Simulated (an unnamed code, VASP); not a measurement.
## WS2: VASP beside the unnamed code

Wanted: the spread between two codes on one cell, functional and k mesh. The cell is taken from a series of runs on this material, whose earlier steps may have relaxed, scaled, displaced or heated it; both programs get it as it stands.

Program: the unnamed code. Level of theory: plane waves, with VASP 6.6.1 beside it; LDA. Results are calculated unless marked as measured.

### Step 1. The starting structure

It takes space group P-3m1 (No. 164, trigonal). The conventional cell has a = 3.126 Å, b = 3.126 Å, c = 23.333 Å, α = 90.00°, β = 90.00°, γ = 120.00°. Nearest to W lie 6 S at 2.39 Å. S has 3 W at 2.39 Å nearest. S has 3 W at 2.39 Å nearest. Farther neighbours and most contacts between anions are not listed.

Structure file:

```cif
data_structure
_symmetry_space_group_name_H-M 'P-3m1'
_symmetry_Int_Tables_number 164
_cell_length_a 3.1261
_cell_length_b 3.1261
_cell_length_c 23.3333
_cell_angle_alpha 90.000
_cell_angle_beta 90.000
_cell_angle_gamma 120.000
_cell_volume 197.48
loop_
_atom_site_label
_atom_site_type_symbol
_atom_site_symmetry_multiplicity
_atom_site_Wyckoff_symbol
_atom_site_fract_x
_atom_site_fract_y
_atom_site_fract_z
_atom_site_occupancy
W1 W 2 d 0.33333 0.66667 0.63031 1
S1 S 2 d 0.33333 0.66667 0.30283 1
S2 S 2 d 0.66667 0.33333 0.56334 1
```

### Step 2. The unnamed code: relaxation of cell and atoms, LDA

The unnamed code runs on its default PAW (the set named soft_2) files.

The relaxed volume is the usual yardstick between codes: in a stiff, nearly cubic crystal its relative difference is about their pressure difference at one cell divided by the bulk modulus.

The input, input.yaml:

```yaml
crystal:
  lattice:
    - [3.1261403774, 0.0, 0.0]
    - [-1.5630701887, 2.7073169826, 0.0]
    - [0.0, 0.0, 23.3332752415]
  atoms:
    - { symbol: W, position: [0.3333333333, 0.6666666667, 0.6303091693] }
    - { symbol: W, position: [0.6666666667, 0.3333333333, 0.3696908307] }
    - { symbol: S, position: [0.3333333333, 0.6666666667, 0.3028347577] }
    - { symbol: S, position: [0.6666666667, 0.3333333333, 0.5633372327] }
    - { symbol: S, position: [0.3333333333, 0.6666666667, 0.4366627673] }
    - { symbol: S, position: [0.6666666667, 0.3333333333, 0.6971652423] }
kpoints:
  mp_grid: { grid: [9, 9, 1] }
hamiltonian:
  xc: lda
scf:
  occupations: { method: fixed }
output:
  forces: true
  stress: true
  eigenvalues: true
  write_density: true
  write_potential: true
  elf: true
  volumetric_format: npy
relax:
  adjacent_minimum: "off"
  f_tol: 0.001
  max_steps: 60
  cell: { stress_tol: 0.01 }
```

The run is started by

```bash
dft run input.yaml --threads 2 --pin off --max-ram 5120MiB --backend cpu --events-out ev --progress --plain --runs-dir out
```

Numbers of over 12 decimals in the logs are rounded to 6 here.

The program printed:

```text
Engine: dft, aarch64-unknown-linux-gnu
Pseudopotentials: kind: paw
Pseudopotential: W, paw, valence charge 14, recommended cutoff 420 eV (normal), W.paw
Pseudopotential: S, paw, valence charge 6, recommended cutoff 420 eV (normal), S.paw
Functional definition: SPW92
  exchange = slater_x
  correlation = pw_c
Crystal: 6 atoms, lattice volume = 197.480 Å³
Basis set: ecut = 420 eV, 3845 PW (Γ)
Bands: 32, of which v1, the nominal top of the filled ones, is band 26 counted from 1 (25 counted from 0)
Symmetry: 12 space group operations
Space group: P-3m1 (ITA 164), of the structure as read, at distance tolerance 5.8e-5 Å
k-points: 12 of 81
Non-local potential: W, projectors of the file, l = 0: 3, l = 1: 2, l = 2: 2, l = 3: 1
Non-local potential: S, projectors of the file, l = 0: 2, l = 1: 2, l = 2: 2
PAW form: soft (Blöchl's): semilocal exchange-correlation on the pseudo side does not see the compensation charge
PAW frozen core: W, regenerated for the run's functional, and the local potential with it (the file was generated under x = pbe(κ = 0.804, μ = 0.219515), c = pbe(β = 0.066725))
PAW frozen core: S, regenerated for the run's functional, and the local potential with it (the file was generated under x = pbe(κ = 0.804, μ = 0.219515), c = pbe(β = 0.066725))
PAW one-centre angular grid: W, 590 points (default); XC on 64 Gauss nodes
PAW one-centre angular grid: S, 110 points (default); XC on 64 Gauss nodes
Initial density: superposition of atomic densities (neutral atoms: chi_scale 0, normalization atom), corrected by the library's trained network
Initial wavefunctions: pseudopotential atomic-orbital guess
Functional: x = slater, c = lda
SCF iter   1: F=—  HF=-23743.308128 eV  |F-HF|=—  |Δ(HF+E_count)|=         —  Δρ=7.84e-3  dr2=2.41e-1  ethr=1.77e-3  ⟨swp⟩=6.2  Hψ=1760  notcnv=0  defer=41
preconditioner: auto → none  [insulator: Δε(μ)=1.414 eV  Ē_g=8.440 eV  n_scr=16 (ndim 8)  ℏωp=15.9 eV  f_vac=0.468  ε∞_Penn≈4.5]
SCF iter   2: F=—  HF=-23743.414016 eV  |F-HF|=—  |Δ(HF+E_count)|=   1.06e-1  Δρ=1.05e-2  dr2=9.65e-1  ethr=4.64e-4  ⟨swp⟩=4.2  Hψ=1002  notcnv=0  defer=45  recentre
SCF iter   3: F=—  HF=-23743.278478 eV  |F-HF|=—  |Δ(HF+E_count)|=   1.36e-1  Δρ=3.56e-3  dr2=5.79e-2  ethr=4.64e-4  ⟨swp⟩=3.6  Hψ=719  notcnv=0  defer=48
SCF iter   4: F=—  HF=-23743.274970 eV  |F-HF|=—  |Δ(HF+E_count)|=   3.51e-3  Δρ=2.49e-3  dr2=1.92e-2  ethr=1.11e-4  ⟨swp⟩=2.7  Hψ=544  notcnv=0  defer=48
SCF iter   5: F=—  HF=-23743.274198 eV  |F-HF|=—  |Δ(HF+E_count)|=   7.72e-4  Δρ=1.04e-3  dr2=8.76e-4  ethr=3.70e-5  ⟨swp⟩=2.1  Hψ=486  notcnv=0  defer=48
SCF iter   6: F=—  HF=-23743.274438 eV  |F-HF|=—  |Δ(HF+E_count)|=   2.40e-4  Δρ=2.02e-4  dr2=9.85e-5  ethr=1.68e-6  ⟨swp⟩=2.0  Hψ=592  notcnv=0  defer=48
SCF iter   7: F=—  HF=-23743.274353 eV  |F-HF|=—  |Δ(HF+E_count)|=   8.52e-5  Δρ=4.62e-5  dr2=6.46e-6  ethr=1.89e-7  ⟨swp⟩=2.6  Hψ=652  notcnv=0  defer=45
SCF iter   8: F=—  HF=-23743.274353 eV  |F-HF|=—  |Δ(HF+E_count)|=   7.00e-7  Δρ=1.08e-5  dr2=4.62e-7  ethr=1.24e-8  ⟨swp⟩=2.8  Hψ=658  notcnv=0  defer=45
SCF iter   9: F=-23743.274353 eV  HF=-23743.274353 eV  |F-HF|=5.33e-8  |Δ(HF+E_count)|=   1.10e-8  Δρ=4.15e-6  dr2=6.60e-8  ethr=1.92e-10  ⟨swp⟩=21.0  Hψ=3988  notcnv=0
SCF 1 converged in 9 iterations: F = -23743.274353 eV  dr2 = 6.60e-8
  greatest PAW one-centre occupation: 1.000 electrons in one spin orbital (limit 2), on the W atom at site 1 (counted from 0), in its partial waves of l = 0
relax step   1: F+E_penalty+E_count = -23743.27435318 eV  Δ(F+E_penalty+E_count) = +0.000e0 eV  max|allowed force component| = 2.950e-3 eV/Å  Δτ_max = 0.0000 Å  P = -0.010 GPa  Ω = 197.480 Å³  (9 SCF iters, dr2 threshold 1.00e-7 eV, accepted)
[...]
relax step   3: F+E_penalty+E_count = -23743.27437627 eV  Δ(F+E_penalty+E_count) = -2.309e-5 eV  max|allowed force component| = 8.028e-4 eV/Å  Δτ_max = 0.0043 Å  P = +0.001 GPa  Ω = 197.449 Å³  energy of the carried Pulay correction = +2.712e-6 eV  (12 SCF iters, accepted)
[...]
relax step   4: F+E_penalty+E_count = -23743.27436904 eV  Δ(F+E_penalty+E_count) = +7.228e-6 eV  max|allowed force component| = 8.046e-4 eV/Å  Δτ_max = 0.0000 Å  P = +0.001 GPa  Ω = 197.449 Å³  stress off target by 3.96e-3 GPa  SCF on the basis re-selected at this cell (its energy is not comparable with the rows above)  (7 SCF iters)
basis re-selected at this cell: Δ(F+E_penalty+E_count) = +7.228e-6 eV, ΔP = +0.000 GPa vs the last step (what re-selecting the basis moved, of the pressure what is left beyond the Pulay correction that the steps carried, after the strain that the cell walked since its last selection, with what the two solves' SCF thresholds leave and, on support functions, any second-order correction that the steps lacked; it is no m [...]
WARN: The output density's exchange-correlation potential varies sharply where the density is thin. Do not read a vacuum level from v_tot or v_xc, or from such a field of the output density. On a cell that repeats whose density bears no net charge and no dipole along the vacuum's axis use v_es (v_loc + v_h of the components); under efield.dipole_correction with no amplitude use v_es + v_field, which holds any externa [...]
SCF converged after 7 iterations
Free energy (F): -23743.274369 eV
Harris-Foulkes:  -23743.274369 eV  (|F-HF|=3.64e-11)
Internal energy: -23743.274369 eV  (E = F + TS)
E sigma→0 (E₀):  -23743.274369 eV
Fermi energy:    3.520568 eV
--- Per-component energies (eV) ---
  E_band       = -788.312356
  E_kinetic    = 1340.181428
  E_local      = -33282.140657  (includes V_loc(G=0)·N_el)
  E_nonlocal   = 130.564265
  E_hartree    = 16070.234166
  E_xc         = -919.297858
  E_vxc        = -834.185440  (∫ρ·V_xc dr)
  E_paw        = -18894.952665  (= ΣΔE_a)
  E_vpaw       = -283.200208  (= ΣTr[D̂ρ^β])
  E_aug_tail   = -0.000133  (compensation charges beyond the density's cutoff)
  E_ewald      = 11810.957990
  E_core_change = 1.179096  (= ΣΔE_core)
  E_smearing   = -0.000000  (= −TS)
  E_closure    = -0.000000  (closes the sum)
  Σ components = -23743.274369   (vs F -23743.274369, Δ=0.00e0)
--- Forces (eV/Å), atoms counted from 1 ---
  atom   1  W     -0.00000000    -0.00000000     0.00012264
  atom   2  W     -0.00000000     0.00000000    -0.00012264
  atom   3  S     -0.00000000    -0.00000000    -0.00046101
  atom   4  S      0.00000000     0.00000000    -0.00080459
  atom   5  S      0.00000000    -0.00000000     0.00080459
  atom   6  S      0.00000000     0.00000000     0.00046101
  max |Σ_I F_I| component: 2.31e-18 eV/Å
--- Stress (GPa, compression-positive) ---
       -0.000735       0.000000       0.000000
        0.000000      -0.000735      -0.000000
        0.000000      -0.000000       0.003964
  P = ⅓ Tr σ = 0.0008 GPa (0.008 kbar)
--- Band table (eV; the first three rows and the last of 12) ---
  k-point 0: bands = [... 22 lower, 1.5259, 1.5259, 2.7062, 3.5206, 6.0982, 6.0982, 6.1140, 6.1140, ... 2 higher]
  k-point 1: bands = [... 22 lower, 1.5879, 1.9750, 2.6739, 3.2252, 5.7781, 5.8983, 5.9497, 6.0344, ... 2 higher]
  k-point 2: bands = [... 22 lower, 1.3471, 1.7698, 2.2881, 2.3771, 5.2116, 5.6666, 5.7225, 5.8659, ... 2 higher]
  k-point 11: bands = [... 22 lower, 0.7200, 0.7200, 2.9929, 3.1229, 5.0569, 5.0569, 5.9619, 6.6833, ... 2 higher]
--- Relaxed structure (3 steps of the walk, 2 accepted, 1 SCFs on fresh bases) ---
  F+E_penalty+E_count = -23743.27436904 eV   max|allowed force component| = 8.046e-4 eV/Å   (the final SCF, on the basis selected at the relaxed cell)
  cell:  # Å, volume = 197.4491 Å³
    - [3.126100, 0.0, 0]
    - [-1.563050, 2.707282, 0]
    - [-4.307024327758848e-19, 0, 23.330217]
  atoms:
    - { symbol: W, position: [0.333333, 0.666667, 0.630131] }
    - { symbol: W, position: [0.666667, 0.333333, 0.369869] }
    - { symbol: S, position: [0.333333, 0.666667, 0.303004] }
    - { symbol: S, position: [0.666667, 0.333333, 0.563154] }
    - { symbol: S, position: [0.333333, 0.666667, 0.436846] }
    - { symbol: S, position: [0.666667, 0.333333, 0.696996] }
```

Elapsed: 9.6 s, on 2 threads of Arm Neoverse V2, shared host; peak memory 0.46 GiB.

### Step 3. VASP: relaxation of cell and atoms, LDA

The same cell, functional (in two slightly different forms) and mesh now go to VASP, with its own data sets.

Lines of VASP's logs that name or quote its potential files are left out.

The input, INCAR:

```
SYSTEM = WS2
PREC = Accurate
ENCUT = 600
EDIFF = 1E-07
NELM = 120
ISMEAR = 0
SIGMA = 0.01
LREAL = .FALSE.
ALGO = Normal
GGA = CA
NBANDS = 24
LASPH = .TRUE.
LORBIT = 11
LWAVE = .FALSE.
LCHARG = .FALSE.
ISIF = 3
IBRION = 2
NSW = 80
EDIFFG = -0.005
GGA_COMPAT = .FALSE.
NELMIN = 4
EFERMI = MIDGAP
KPAR = 2
```

The input, POSCAR:

```
WS2
1.0
    3.1261400000      0.0000000000      0.0000000000
   -1.5630700000      2.7073170000      0.0000000000
    0.0000000000      0.0000000000     23.3332750000
W S
2 4
Direct
    0.3333333333      0.6666666667      0.6303091615
    0.6666666667      0.3333333333      0.3696908385
    0.3333333333      0.6666666667      0.3028347714
    0.6666666667      0.3333333333      0.5633372512
    0.3333333333      0.6666666667      0.4366627917
    0.6666666667      0.3333333333      0.6971652286
```

The input, KPOINTS:

```
Automatic mesh
0
Gamma
9 9 1
0 0 0
```

PAW data sets: W and S (LDA family, release 64).

The run is started by

```bash
mpirun -np 2 vasp_std
```

The program printed:

```text
[banner, memory and clock lines left out]
running    2 mpi-ranks, on    1 nodes
 distrk:  each k-point on    1 cores,    2 groups
 distr:  one band on    1 cores,    1 groups

 POSCAR found type information on POSCAR W S
 POSCAR found :  2 types and       6 ions
 LDA part: xc-table for (Slater(with rela. corr.)+CA(PZ))
 , standard interpolation
 POSCAR, INCAR and KPOINTS ok, starting setup
 FFT: planning ... GRIDC
 FFT: planning ... GRID_SOFT
 FFT: planning ... GRID
 WAVECAR not read
 entering main loop
       N       E                     dE             d eps       ncg     rms          rms(c)
DAV:   1     0.260364356683E+03    0.26036E+03   -0.15849E+04   576   0.138E+03
DAV:   2    -0.292282568214E+02   -0.28959E+03   -0.28176E+03   864   0.263E+02
DAV:   3    -0.545766242308E+02   -0.25348E+02   -0.25078E+02   768   0.833E+01
DAV:   4    -0.552891154515E+02   -0.71249E+00   -0.71049E+00   824   0.156E+01
DAV:   5    -0.553090796949E+02   -0.19964E-01   -0.19943E-01   768   0.249E+00    0.414E+01
DAV:   6    -0.530364415056E+02    0.22726E+01   -0.93945E+00   848   0.150E+01    0.185E+01
DAV:   7    -0.527304436717E+02    0.30600E+00   -0.33259E+00   768   0.101E+01    0.820E+00
DAV:   8    -0.525875384945E+02    0.14291E+00   -0.48037E-01   824   0.439E+00    0.138E+00
DAV:   9    -0.525835818136E+02    0.39567E-02   -0.74290E-02   840   0.149E+00    0.464E-01
DAV:  10    -0.525814186973E+02    0.21631E-02   -0.15964E-02   816   0.703E-01    0.347E-01
DAV:  11    -0.525814626413E+02   -0.43944E-04   -0.27359E-03   824   0.315E-01    0.701E-02
DAV:  12    -0.525814514188E+02    0.11223E-04   -0.47784E-04   792   0.131E-01    0.654E-02
DAV:  13    -0.525815363339E+02   -0.84915E-04   -0.81689E-05   832   0.454E-02    0.284E-02
DAV:  14    -0.525816883781E+02   -0.15204E-03   -0.61518E-05   680   0.316E-02    0.205E-02
[...]
DAV:  19    -0.525818827338E+02   -0.49212E-04   -0.26445E-06   672   0.555E-03    0.960E-03
DAV:  20    -0.525818879778E+02   -0.52440E-05   -0.61607E-07   656   0.294E-03    0.475E-03
DAV:  21    -0.525818961964E+02   -0.82186E-05   -0.40353E-07   584   0.239E-03    0.136E-03
DAV:  22    -0.525818989704E+02   -0.27740E-05   -0.14048E-07   568   0.127E-03    0.980E-04
DAV:  23    -0.525819000785E+02   -0.11081E-05   -0.56381E-08   520   0.825E-04    0.396E-04
DAV:  24    -0.525819003908E+02   -0.31226E-06   -0.12029E-08   472   0.416E-04    0.238E-04
DAV:  25    -0.525819005564E+02   -0.16565E-06   -0.75211E-09   400   0.292E-04    0.219E-04
DAV:  26    -0.525819005710E+02   -0.14548E-07   -0.13341E-09   336   0.155E-04
   1 F= -.52581901E+02 E0= -.52581901E+02  d E =-.525819E+02
[...]
2 F= -.52581884E+02 E0= -.52581884E+02  d E =0.165703E-04
[...]
3 F= -.52581944E+02 E0= -.52581944E+02  d E =-.432933E-04
[...]
4 F= -.52581952E+02 E0= -.52581952E+02  d E =-.797076E-05
 trial-energy change:   -0.000008  1 .order   -0.000008   -0.000051    0.000034
 step:   0.5266(harm=  0.5345)  dis= 0.00039  next Energy=   -52.581959 (dE=-0.150E-04)
 bond charge predicted
       N       E                     dE             d eps       ncg     rms          rms(c)
DAV:   1    -0.525819649254E+02   -0.13175E-04   -0.46888E-04   600   0.118E-01    0.138E-02
DAV:   2    -0.525819600978E+02    0.48276E-05   -0.35889E-05   744   0.330E-02    0.787E-03
DAV:   3    -0.525819592021E+02    0.89576E-06   -0.44411E-06   720   0.139E-02    0.766E-03
DAV:   4    -0.525819588256E+02    0.37643E-06   -0.66642E-07   720   0.403E-03    0.586E-03
DAV:   5    -0.525819586689E+02    0.15672E-06   -0.53016E-07   664   0.351E-03    0.182E-03
DAV:   6    -0.525819587876E+02   -0.11866E-06   -0.56216E-08   392   0.168E-03    0.112E-03
DAV:   7    -0.525819589213E+02   -0.13374E-06   -0.22767E-08   368   0.753E-04    0.362E-04
DAV:   8    -0.525819589752E+02   -0.53903E-07   -0.36956E-09   304   0.400E-04
   5 F= -.52581959E+02 E0= -.52581959E+02  d E =-.151109E-04
 curvature:  -0.35 expect dE=-0.140E-05 dE for cont linesearch -0.213E-08
 trial: gam= 0.07099 g(F)=  0.163E-05 g(S)=  0.242E-05 ort = 0.677E-06 (trialstep = 0.819E+00)
 search vector abs. value=  0.452E-05
 reached required accuracy - stopping structural energy minimisation
```

(Part 1 of 2 ends here.)

[Lines on the potential files, build, host, timing and source positions are cut from VASP's logs without a mark.]

[Logs are printed without paths, hosts, clocks, repeated set-up lines and the standing remarks that a program may print on its own settings, such as how far it seeks lower states.]

[Hosts, paths, dates, database ids (printed as entryN), source tags and the programs' standing remarks are cut or masked in the printed files.]

[VASP runs that did not converge can be left out without a line of their own.]
